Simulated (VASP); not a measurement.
# Al3H in VASP: further runs, part 2 of 2

VASP 6.6.1. Earlier steps stand in the parts before.

## 5. Relaxation of the atoms, PBE

Contents of INCAR:

```
PREC = Accurate
ENCUT = 520
EDIFF = 1E-7
ISMEAR = 0
SIGMA = 0.1
LREAL = False
LASPH = True
NELM = 60
ALGO = Normal
ISIF = 2
LWAVE = False
LCHARG = False
LDIPOL = True
IDIPOL = 3
DIPOL = 0.5 0.5 0.355
GGA = PE
IBRION = 2
NSW = 36
EDIFFG = -0.025
```

Contents of KPOINTS:

```
Automatic mesh
0
Gamma
  9 9 1
```

Contents of POSCAR:

```
Al3H
1.0
    2.8567582918      0.0000000000      0.0000000000
   -1.4283791459      2.4740252532      0.0000000000
    0.0000000000      0.0000000000     20.1013782055
Al H
3 1
Selective dynamics
Direct
    0.6666666667      0.3333333333      0.1989913308  F F F
    0.3333333333      0.6666666667      0.3134471548  F F F
    0.0000000000      0.0000000000      0.4278999240  F F F
    0.5000000000      0.3333333333      0.4777769812  F F T
```

Potentials or basis: VASP PAW PBE potentials, release 64 (Al, H).

The run is started by

```console
$ cat potpaw_PBE.64/Al/POTCAR potpaw_PBE.64/H/POTCAR > POTCAR
$ mpirun -np 1 vasp_std > vasp.out
```

OUTCAR:

```text
PREC = Accurate
   ENCUT = 520
   EDIFF = 1E-7
   ISMEAR = 0
   LREAL = False
   LASPH = True
   NELM = 60
   ISIF = 2
   GGA = PE
   IBRION = 2
   NSW = 36
   EDIFFG = -0.025

 ion  position               nearest neighbor table
   1  0.667  0.333  0.199-   2 2.83   2 2.83   2 2.83
   2  0.333  0.667  0.313-   3 2.83   3 2.83   3 2.83   1 2.83   1 2.83   1 2.83
   3  0.000  0.000  0.428-   4 1.61   4 1.99   2 2.83   2 2.83   2 2.83
   4  0.500  0.333  0.478-   3 1.61   3 1.99

  LATTYP: Found a hexagonal cell.
 ALAT       =     2.8567582918
 C/A-ratio  =     7.0364294603

  Lattice vectors:

 A1 = (   2.8567582918,   0.0000000000,   0.0000000000)
 A2 = (  -1.4283791459,   2.4740252532,   0.0000000000)
 A3 = (   0.0000000000,   0.0000000000,  20.1013782055)

Analysis of symmetry for initial positions (statically):
=====================================================================
 Subroutine PRICEL returns:
 Original cell was already a primitive cell.

 Routine SETGRP: Setting up the symmetry group for a
 hexagonal supercell.

 Subroutine GETGRP returns: Found  1 space group operations
 (whereof  1 operations were pure point group operations)
 out of a pool of 24 trial point group operations.

The static configuration has the point symmetry C_1 .

Analysis of symmetry for dynamics (positions and initial velocities):
=====================================================================
 Subroutine PRICEL returns:
 Original cell was already a primitive cell.

 Routine SETGRP: Setting up the symmetry group for a
 hexagonal supercell.

 Subroutine GETGRP returns: Found  1 space group operations
 (whereof  1 operations were pure point group operations)
 out of a pool of 24 trial point group operations.

The dynamic configuration has the point symmetry C_1 .

[... 236 lines left out ...]
  free  energy   TOTEN  =       -13.4631425260 eV

  energy  without entropy=      -13.4548588848  energy(sigma->0) =      -13.45900071

 dipolmoment           0.000000      0.000000     -0.000544 electrons x Angstroem

--------------------------------------- Ionic step        3  -------------------------------------------

 number of electron      10.0000001 magnetization

------------------------ aborting loop because EDIFF is reached ----------------------------------------

 vacuum level on the upper side and lower side of the slab       (xc-potential included)         0.046        -0.212

  FORCE on cell =-STRESS in cart. coord.  units (eV):
  Direction    XX          YY          ZZ          XY          YZ          ZX
  --------------------------------------------------------------------------------------
  -------------------------------------------------------------------------------------
  Total        0.0433600     -0.4182582     -0.0418547      0.5954291      0.1060282      0.1922143
  in kB        0.4889860     -4.7168451     -0.4720105      6.7148633      1.1957175      2.1676683
  external PRESSURE =      -1.5666232 kB  Pullay stress =       0.0000000 kB
[... 25 lines left out ...]
--------------------------------------- Ionic step        4  -------------------------------------------

 number of electron      10.0000001 magnetization

 dipolmoment           0.000000      0.000000      0.008017 electrons x Angstroem

 Free energy of the ion-electron system (eV)
  ---------------------------------------------------
  ext. energy  EPLUGINS =         0.00000000
  ---------------------------------------------------
  free energy    TOTEN  =       -13.49443864 eV

  energy without entropy =      -13.48843380  energy(sigma->0) =      -13.49143622

 E-fermi :   0.2518     XC(G=0):  -4.6303

 val. band max:        0.1870960741   @ k =  -0.4444   0.4444   0.0000
 cond. band min:       0.2917211321   @ k =  -0.1111   0.4444   0.0000
 fundamental gap:      0.1046250580
 Fermi energy:         0.2518266756

 k-point     1 :       0.0000    0.0000    0.0000
  band No.  band energies     occupation
      1     -10.6661      2.00000
      2      -9.3655      2.00000
      3      -6.9954      2.00000
      4      -3.8887      2.00000
      5      -0.1484      2.00000
      6       2.9552      0.00000
      7       3.9756      0.00000
      8       5.0715      0.00000
      9       5.2992      0.00000
[... 265 lines left out ...]
 k-point    24 :      -0.1111    0.4444    0.0000
  band No.  band energies     occupation
      1      -6.9704      2.00000
      2      -5.7680      2.00000
      3      -3.6311      2.00000
      4      -1.7405      2.00000
      5      -0.5289      2.00000
      6       0.2917      0.57262
      7       1.8508      0.00000
      8       3.2703      0.00000
      9       4.0218      0.00000

 [... further k-points ...]

------------------------ aborting loop because EDIFF is reached ----------------------------------------

 vacuum level on the upper side and lower side of the slab       (xc-potential included)        -0.098        -0.318

  FORCE on cell =-STRESS in cart. coord.  units (eV):
  Direction    XX          YY          ZZ          XY          YZ          ZX
  --------------------------------------------------------------------------------------
  -------------------------------------------------------------------------------------
  Total        0.0277607     -0.4401847     -0.0742749      0.5823956      0.0935615      0.1762312
  in kB        0.3130673     -4.9641181     -0.8376242      6.5678800      1.0551256      1.9874209
  external PRESSURE =      -1.8295583 kB  Pullay stress =       0.0000000 kB
[... 19 lines left out ...]
  FREE ENERGIE OF THE ION-ELECTRON SYSTEM (eV)
  ---------------------------------------------------
  free  energy   TOTEN  =       -13.4944386409 eV

  energy  without entropy=      -13.4884338022  energy(sigma->0) =      -13.49143622

 reached required accuracy - stopping structural energy minimisation

 vacuum level on the upper side and lower side of the slab         4.345         4.110
```

OSZICAR:

```text
N       E                     dE             d eps       ncg     rms          rms(c)
DAV:   1     0.264645856105E+02    0.26465E+02   -0.34771E+03   738   0.782E+02
DAV:   2    -0.128501428304E+02   -0.39315E+02   -0.36030E+02  1117   0.110E+02
DAV:   3    -0.141246087543E+02   -0.12745E+01   -0.12476E+01  1015   0.245E+01
[... 59 lines left out ...]
DAV:   3    -0.134944436571E+02   -0.30675E-06   -0.75748E-05   940   0.389E-02    0.723E-03
DAV:   4    -0.134944386389E+02    0.50182E-05   -0.70451E-05   957   0.361E-02    0.255E-03
DAV:   5    -0.134944383982E+02    0.24070E-06   -0.35082E-06   968   0.106E-02    0.126E-03
DAV:   6    -0.134944385712E+02   -0.17302E-06   -0.31249E-07   851   0.441E-03    0.676E-04
DAV:   7    -0.134944386409E+02   -0.69675E-07   -0.79026E-09   556   0.755E-04
   4 F= -.13494439E+02 E0= -.13491436E+02  d E =-.555157E-01
```

CONTCAR:

```text
Al3H
   1.00000000000000
     2.8567582917999998    0.0000000000000000    0.0000000000000000
    -1.4283791458999999    2.4740252532000002    0.0000000000000000
     0.0000000000000000    0.0000000000000000   20.1013782055000014
  Al              H
     3     1
Selective dynamics
Direct
     0.6666666667000030    0.3333333332999970    0.1989913307999984   F   F   F
     0.3333333332999970    0.6666666667000030    0.3134471548000022   F   F   F
     0.0000000000000000    0.0000000000000000    0.4278999240000019   F   F   F
     0.5000000000000000    0.3333333332999970    0.4851777131399027   F   F   T

  0.00000000E+00  0.00000000E+00  0.00000000E+00
  0.00000000E+00  0.00000000E+00  0.00000000E+00
  0.00000000E+00  0.00000000E+00  0.00000000E+00
  0.00000000E+00  0.00000000E+00  0.00000000E+00
```

Run time: 3 min. Hardware: 1 thread of Intel Xeon Platinum 8488C (Sapphire Rapids), shared host; peak memory 0.3 GiB.

Results:

* Free energy: -13.4944 eV
* Energy gained by relaxing: 13.9 meV/atom
* Ionic steps: 4
* Band gap on the k mesh: zero (band 5 reaches 1.49 eV, above the bottom of band 6 at -0.75 eV)

Step by step:
| step | energy change (eV) | largest force on free atoms (eV/Å) | pressure (GPa) |
| --- | --- | --- | --- |
| 1 | 0.0000 | 0.7593 | 0.56 |
| 2 | -0.0242 | 0.5646 | 0.36 |
| 3 | -0.0554 | 0.0298 | -0.16 |
| 4 | -0.0555 | 0.0011 | -0.18 |

Final structure:
```yaml
crystal:
  lattice:
    - [2.85676, 0.00000, 0.00000]
    - [-1.42838, 2.47403, 0.00000]
    - [0.00000, 0.00000, 20.10138]
  atoms:
    - { symbol: Al, position: [0.66667, 0.33333, 0.19899] }
    - { symbol: Al, position: [0.33333, 0.66667, 0.31345] }
    - { symbol: Al, position: [0.00000, 0.00000, 0.42790] }
    - { symbol: H, position: [0.50000, 0.33333, 0.48518] }
```

Levels at points of the mesh, in eV from the Fermi level:
```csv
k point,band 1,band 2,band 3,band 4,band 5,band 6,band 7,band 8,band 9
"(0.00, 0.00, 0.00)",-10.92,-9.62,-7.25,-4.14,-0.40,2.70,3.72,4.82,5.05
```

## 6. Relaxation of the atoms, PBE

Contents of INCAR:

```
PREC = Accurate ; ENCUT = 520
EDIFF = 1E-6 ; ISMEAR = 0
SIGMA = 0.1 ; LREAL = F
LASPH = T ; NELM = 80
ALGO = Normal ; ISIF = 2
LWAVE = F ; LCHARG = F
LDIPOL = T ; IDIPOL = 3
DIPOL = 0.5 0.5 0.355 ; GGA = PE
IBRION = 2 ; NSW = 36
EDIFFG = -0.025
```

Contents of KPOINTS:

```
regular mesh
0
Gamma
  9 9 1
```

POSCAR, as its differences from that of step 5:

```diff
@@ -12,2 +12,2 @@
     0.0000000000      0.0000000000      0.4278999240  F F F
-    0.5000000000      0.3333333333      0.4777769812  F F T
+    0.1666666667      0.6666666667      0.4777769812  F F T
```

Potentials or basis: VASP PAW PBE potentials, release 64 (Al, H).

The run is started by

```console
$ cat potpaw_PBE.64/Al/POTCAR potpaw_PBE.64/H/POTCAR > POTCAR
$ mpirun -np 1 vasp_std > vasp.out
```

It took 5.3 min on 1 thread of AMD EPYC 7R13, shared host; peak memory 0.27 GiB.

The run converged. Its results:

| Property | Result |
| --- | --- |
| Free energy | -13.4421 eV |
| Energy gained by relaxing | 14.9 meV/atom |
| Ionic steps | 4 |
| Band gap on the k mesh | zero (band 5 reaches 1.41 eV, above the bottom of band 6 at -0.82 eV) |

Step by step:
```tsv
step	energy change (eV)	largest force on free atoms (eV/Å)	pressure (GPa)
1	0.0000	0.7776	0.76
2	-0.0254	0.5802	0.55
3	-0.0595	0.0477	-0.04
4	-0.0597	0.0027	-0.08
```

Final structure:
```
CELL_PARAMETERS angstrom
2.85676 0.00000 0.00000
-1.42838 2.47403 0.00000
0.00000 0.00000 20.10138
ATOMIC_POSITIONS crystal
Al 0.66667 0.33333 0.19899
Al 0.33333 0.66667 0.31345
Al 0.00000 0.00000 0.42790
H 0.16667 0.66667 0.48562
```

Levels at points of the mesh, in eV from the Fermi level:
| k point | band 2 | band 3 | band 4 | band 5 | band 6 | band 7 | band 8 | band 9 |
| --- | --- | --- | --- | --- | --- | --- | --- | --- |
| (0.00, 0.00, 0.00) | -9.55 | -7.18 | -4.09 | -0.35 | 2.77 | 3.83 | 4.91 | 5.14 |
